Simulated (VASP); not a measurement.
# SrC2 (R-3m) in VASP: a series of runs

The runs below take SrC2 through single point, with PBEsol.

Program: VASP 6.6.1. These are calculated values, not measurements. Logs are shortened: lines on timing, memory, paths and dates and some standing lists are left out, and cuts for length are marked.

## Step 1: The cell of the first run

Symmetry: R-3m, No. 166, trigonal system. The conventional cell has a = 5.035 Å, b = 5.035 Å, c = 6.920 Å, α = 90.00°, β = 90.00°, γ = 120.00°. Within 3.7 Å of Sr (site symmetry -3m) lie 14 C at 2.83 to 3.41 Å. Within 1.7 Å of C (site symmetry 3m) lie 1 C at 1.27 Å.

## Step 2: Single point, PBEsol

INCAR reads:

```
SYSTEM = SrC2
PREC = Accurate ; ENCUT = 520
EDIFF = 1E-7 ; ISMEAR = 0
SIGMA = 0.01 ; LREAL = .FALSE.
LASPH = .TRUE. ; NELM = 80
ALGO = Normal ; ISIF = 2
LWAVE = .FALSE. ; LCHARG = .TRUE.
GGA = PS ; LELF = .TRUE.
LVHAR = .TRUE. ; NBANDS = 16
```

KPOINTS reads:

```
Automatic mesh
0
G
  6 6 6
  0 0 0
```

POSCAR reads:

```
SrC2
1.0
    2.5173300000      1.4533800000      2.3066600000
   -2.5173300000      1.4533800000      2.3066600000
    0.0000000000     -2.9067600000      2.3066600000
Sr C
1 2
Direct
    0.0000000000      0.0000000000      0.0000000000
    0.5915600000      0.5915600000      0.5915600000
    0.4084400000      0.4084400000      0.4084400000
```

Potentials or basis: VASP PAW PBE potentials, release 64 (Sr_sv, C).

On the command line:

```
cat potpaw_PBE.64/Sr_sv/POTCAR potpaw_PBE.64/C/POTCAR > POTCAR
mpirun -np 1 vasp_std > vasp.out
```

OUTCAR:

```text
SYSTEM = SrC2
   PREC = Accurate
   ENCUT = 520
   EDIFF = 1E-7
   ISMEAR = 0
   LREAL = .FALSE.
   LASPH = .TRUE.
   NELM = 80
   ISIF = 2
   GGA = PS

 ion  position               nearest neighbor table
   1  0.000  0.000  0.000-   2 2.83   3 2.83   2 2.95   3 2.95   2 2.95   2 2.95   3 2.95   3 2.95
                             2 3.41   3 3.41   3 3.41   2 3.41   3 3.41   2 3.41
   2  0.592  0.592  0.592-   3 1.27   1 2.83   1 2.95   1 2.95   1 2.95   1 3.41   1 3.41   1 3.41

   3  0.408  0.408  0.408-   2 1.27   1 2.83   1 2.95   1 2.95   1 2.95   1 3.41   1 3.41   1 3.41

  LATTYP: Found a trigonal (rhomboedric) cell.
 ALAT       =     3.7107875322
 COS(alpha) =     0.0795967974

  Lattice vectors:

 A1 = (   2.5173300000,   1.4533800000,   2.3066600000)
 A2 = (  -2.5173300000,   1.4533800000,   2.3066600000)
 A3 = (   0.0000000000,  -2.9067600000,   2.3066600000)

Analysis of symmetry for initial positions (statically):
=====================================================================
 Subroutine PRICEL returns:
 Original cell was already a primitive cell.

 Routine SETGRP: Setting up the symmetry group for a
 trigonal (rhombohedral) supercell.

 Subroutine GETGRP returns: Found 12 space group operations
 (whereof 12 operations were pure point group operations)
 out of a pool of 12 trial point group operations.

The static configuration has the point symmetry D_3d.

Analysis of symmetry for dynamics (positions and initial velocities):
=====================================================================
 Subroutine PRICEL returns:
 Original cell was already a primitive cell.

 Routine SETGRP: Setting up the symmetry group for a
 trigonal (rhombohedral) supercell.

 Subroutine GETGRP returns: Found 12 space group operations
 (whereof 12 operations were pure point group operations)
 out of a pool of 12 trial point group operations.

The dynamic configuration has the point symmetry D_3d.

 Subroutine INISYM returns: Found 12 space group operations
 (whereof 12 operations are pure point group operations),
 and found     1 'primitive' translations

----------------------------------------------------------------------------------------

                                     Primitive cell

  volume of cell :      50.6354
[... 83 lines left out ...]
   ISTART =      0    job   : 0-new  1-cont  2-samecut
   ICHARG =      2    charge: 1-file 2-atom 10-const
   ISPIN  =      1    spin polarized calculation?
   LNONCOLLINEAR =      F non collinear calculations
   LSORBIT =      F    spin-orbit coupling
   LASPH  =      T    aspherical Exc in radial PAW
   ENCUT  =  520.0 eV  38.22 Ry    6.18 a.u.   6.90  6.90  6.90*2*pi/ulx,y,z
   NELM   =     80;   NELMIN=  2; NELMDL= -5     # of ELM steps
   EDIFF  = 0.1E-06   stopping-criterion for ELM
   LREAL  =      F    real-space projection
   EDIFFG = 0.1E-05   stopping-criterion for IOM
   NSW    =      0    number of steps for IOM
   IBRION =     -1    ionic relax: 0-MD 1-quasi-New 2-CG
   NFREE  =      0    steps in history (QN), initial steepest desc. (CG)
   ISIF   =      2    stress and relaxation
   ISYM   =      2    0-nonsym 1-usesym 2-fastsym
   POTIM  = 0.5000    time-step for ionic-motion
   TEBEG  =    0.0;   TEEND  =   0.0 temperature during run
   PSTRESS=    0.0 pullay stress
   NELECT =      18.0000    total number of electrons
   NUPDOWN=      -1.0000    fix difference up-down
   EMIN   =  10.00;   EMAX   =-10.00  energy-range for DOS
   EFERMI =   0.00;   METHOD = LEGACY
   ISMEAR =     0;   SIGMA  =   0.01  broadening in eV -4-tet -1-fermi 0-gaus
   EFERMI_NEDOS =   21; number of points for ismear=-14 and -15
   IALGO  =     38    algorithm
   IMIX   =      4    mixing-type and parameters
     AMIX     =   0.40;   BMIX     =  1.00
     AMIX_MAG =   1.60;   BMIX_MAG =  1.00
  volume/ion in A,a.u.               =      16.88       113.90
  Fermi-wavevector in a.u.,A,eV,Ry     =   1.159705  2.191525 18.298696  1.344916
  Thomas-Fermi vector in A             =   2.296295
   LORBIT       =      0    0 simple, 1 ext, 2 COOP (PROOUT), +10 PAW based schemes
   GGA     = PS    functional components
   LHFCALC =     F    Hartree Fock is set to
   AEXX    =    0.0000 exact exchange contribution
   IVDW    =     0    specifies the selected vdW correction
   LEPSILON=     F    determine dielectric tensor
   LRPA    =     F    only Hartree local field effects (RPA)
 non-spin polarized calculation
 Gauss-broadening in eV      SIGMA  =   0.01
  energy-cutoff  :      520.00
  volume of cell :       50.64
 maximum number of plane-waves:      1388
   NGX = 13   NGY = 13   NGZ = 13

 number of electron      18.0000000 magnetization

 Free energy of the ion-electron system (eV)
  ---------------------------------------------------
  ext. energy  EPLUGINS =         0.00000000
  ---------------------------------------------------
  free energy    TOTEN  =       -20.48736578 eV

  energy without entropy =      -20.48736578  energy(sigma->0) =      -20.48736578

 E-fermi :   1.9186     XC(G=0):  -9.8076

 val. band max:        1.8415817224   @ k =  -0.3333   0.5000   0.3333
 cond. band min:       3.5067642790   @ k =   0.0000   0.0000   0.0000
 fundamental gap:      1.6651825566
 Fermi energy:         1.9186218883

 k-point     1 :       0.0000    0.0000    0.0000
  band No.  band energies     occupation
      1     -32.0678      2.00000
      2     -13.9657      2.00000
      3     -13.9657      2.00000
      4     -13.8669      2.00000
      5     -10.9337      2.00000
      6      -0.6664      2.00000
[... 433 lines left out ...]
      3     -14.2053      2.00000
      4     -13.9573      2.00000
      5     -10.4413      2.00000
      6      -2.3199      2.00000
[... 8 lines left out ...]
     15      10.1117      0.00000
     16      10.8653      0.00000

 [... further k-points ...]
[... 5 lines left out ...]
  --------------------------------------------------------------------------------------
  -------------------------------------------------------------------------------------
  Total       -0.8857306     -0.8857292     -0.6509427      0.0000000     -0.0000000      0.0000000
  in kB      -28.0258017    -28.0257572    -20.5967717      0.0000000     -0.0000000      0.0000000
  external PRESSURE =     -25.5494435 kB  Pullay stress =       0.0000000 kB

 VOLUME and BASIS-vectors are now :
 -----------------------------------------------------------------------------
  energy-cutoff  :      520.00
  volume of cell :       50.64
      direct lattice vectors                 reciprocal lattice vectors
     2.517330000  1.453380000  2.306660000     0.198623144  0.114675217  0.144509088
    -2.517330000  1.453380000  2.306660000    -0.198623144  0.114675217  0.144509088
     0.000000000 -2.906760000  2.306660000     0.000000000 -0.229350434  0.144509088

 POSITION                                       TOTAL-FORCE (eV/Angst)
 -----------------------------------------------------------------------------------
      0.00000      0.00000      0.00000        -0.000000     -0.000000      0.000000
      0.00000      0.00000      4.09358         0.000000     -0.000000      0.064409
      0.00000      0.00000      2.82640         0.000000      0.000000     -0.064409
 -----------------------------------------------------------------------------------
    total drift:                                0.000000     -0.000000      0.000000

  FREE ENERGIE OF THE ION-ELECTRON SYSTEM (eV)
  ---------------------------------------------------
  free  energy   TOTEN  =       -20.4873657841 eV

  energy  without entropy=      -20.4873657841  energy(sigma->0) =      -20.48736578
```

OSZICAR:

```text
N       E                     dE             d eps       ncg     rms          rms(c)
DAV:   1     0.596000184661E+02    0.59600E+02   -0.89146E+03  1024   0.104E+03
DAV:   2    -0.195329090757E+02   -0.79133E+02   -0.75617E+02  1424   0.202E+02
DAV:   3    -0.229345024847E+02   -0.34016E+01   -0.33919E+01  1456   0.379E+01
DAV:   4    -0.230064018932E+02   -0.71899E-01   -0.71890E-01  1456   0.502E+00
DAV:   5    -0.230077474119E+02   -0.13455E-02   -0.13455E-02  1352   0.528E-01    0.134E+01
DAV:   6    -0.206603368444E+02    0.23474E+01   -0.39290E+00  1272   0.121E+01    0.107E+01
DAV:   7    -0.204897730907E+02    0.17056E+00   -0.13849E+00  1400   0.661E+00    0.728E+00
DAV:   8    -0.205081430638E+02   -0.18370E-01   -0.30108E-01  1280   0.294E+00    0.207E+00
DAV:   9    -0.204867220081E+02    0.21421E-01   -0.81556E-02  1312   0.141E+00    0.434E-01
DAV:  10    -0.204874032177E+02   -0.68121E-03   -0.51040E-03  1312   0.355E-01    0.226E-01
DAV:  11    -0.204873632964E+02    0.39921E-04   -0.68120E-04  1384   0.153E-01    0.463E-02
DAV:  12    -0.204873654241E+02   -0.21277E-05   -0.56423E-05  1336   0.495E-02    0.284E-02
DAV:  13    -0.204873660338E+02   -0.60973E-06   -0.25513E-06  1592   0.917E-03    0.226E-02
DAV:  14    -0.204873659669E+02    0.66919E-07   -0.12673E-06  1440   0.664E-03    0.234E-03
DAV:  15    -0.204873658452E+02    0.12170E-06   -0.81211E-08   888   0.197E-03    0.110E-03
DAV:  16    -0.204873657841E+02    0.61131E-07   -0.72917E-08   800   0.163E-03
   1 F= -.20487366E+02 E0= -.20487366E+02  d E =-.262381E-29
```

stdout:

```text
POSCAR found type information on POSCAR SrC
 POSCAR found :  2 types and       3 ions
 scaLAPACK will be used
 -----------------------------------------------------------------------------
|                                                                             |
|                                                                             |
|     You enforced a specific xc type in the INCAR file but a different       |
|     I HOPE YOU KNOW WHAT YOU ARE DOING!                                     |
|                                                                             |
 -----------------------------------------------------------------------------

 LDA part: xc-table for (Slater+PW92), standard interpolation
 POSCAR, INCAR and KPOINTS ok, starting setup
 FFT: planning ... GRIDC
 FFT: planning ... GRID_SOFT
 FFT: planning ... GRID
 WAVECAR not read
 entering main loop
```

Wall time 48 s (1 thread of Intel Xeon 8259CL, shared host); peak memory 0.17 GiB.

Results:

```yaml
Free_energy: -20.4874 eV
Pressure: -2.6 GPa
Largest_force: 0.064 eV/Å
Band_gap_on_the_k_mesh: 1.67 eV, indirect (least direct gap 2.48 eV)
```

Forces in eV/Å, atoms in the order of the input:
```
Sr   0.000  0.000  0.000
C    0.000  0.000  0.064
C    0.000  0.000 -0.064
```

Caveat: the PAW data sets were made with another functional, which shifts forces and pressure a little. A k mesh can miss the band edges.

## Step 3: Single point, PBEsol

INCAR reads:

```
PREC = Accurate ; ENCUT = 520
EDIFF = 1E-6 ; ISMEAR = 0
SIGMA = 0.01 ; LREAL = False
LASPH = True ; NELM = 60
ALGO = Normal ; ISIF = 2
LWAVE = False ; LCHARG = False
GGA = PS ; NBANDS = 16
```

KPOINTS reads:

```
regular mesh
0
Gamma
  8 8 8
```

POSCAR is that of step 2.

Potentials or basis: VASP PAW PBE potentials, release 64 (Sr_sv, C).

On the command line:

```
cat potpaw_PBE.64/Sr_sv/POTCAR potpaw_PBE.64/C/POTCAR > POTCAR
mpirun -np 1 vasp_std > vasp.out
```

Run time: 87 s. Hardware: 1 thread of Intel Xeon 8259CL, shared host; peak memory 0.19 GiB.

Results (log left out):

| Item | Value |
| --- | --- |
| Free energy | -20.4875 eV |
| Pressure | -2.5 GPa |
| Largest force | 0.063 eV/Å |
| Band gap on the k mesh | 1.68 eV, indirect (least direct gap 2.48 eV) |

Forces on the atoms (eV/Å):
```
Sr   0.000  0.000  0.000
C    0.000  0.000  0.063
C    0.000  0.000 -0.063
```

Stress tensor (GPa, compression positive):
```
-2.78  0.00  0.00
 0.00 -2.78  0.00
 0.00  0.00 -2.06
```

Levels at points of the mesh, in eV from the valence-band top:
```
           k point  band 5  band 6  band 7  band 8  band 9  band 10  band 11  band 12  band 13  band 14
(0.00, 0.00, 0.00)  -12.76   -2.49   -2.39   -0.80   -0.80     1.68     1.68     6.17     6.17     7.01
(0.50, 0.00, 0.00)  -12.20   -4.55   -1.78   -1.03   -1.01     3.68     3.95     5.90     6.41     7.54
(0.50, 0.50, 0.00)  -12.33   -3.90   -2.46   -1.50   -0.76     2.21     4.67     5.46     6.41     9.23
(0.50, 0.50, 0.50)  -12.07   -4.90   -3.04   -3.04   -0.04     5.59     5.59     7.77     7.77     8.43
```

Caveat: the PAW data sets were made with another functional, which shifts forces and pressure a little.
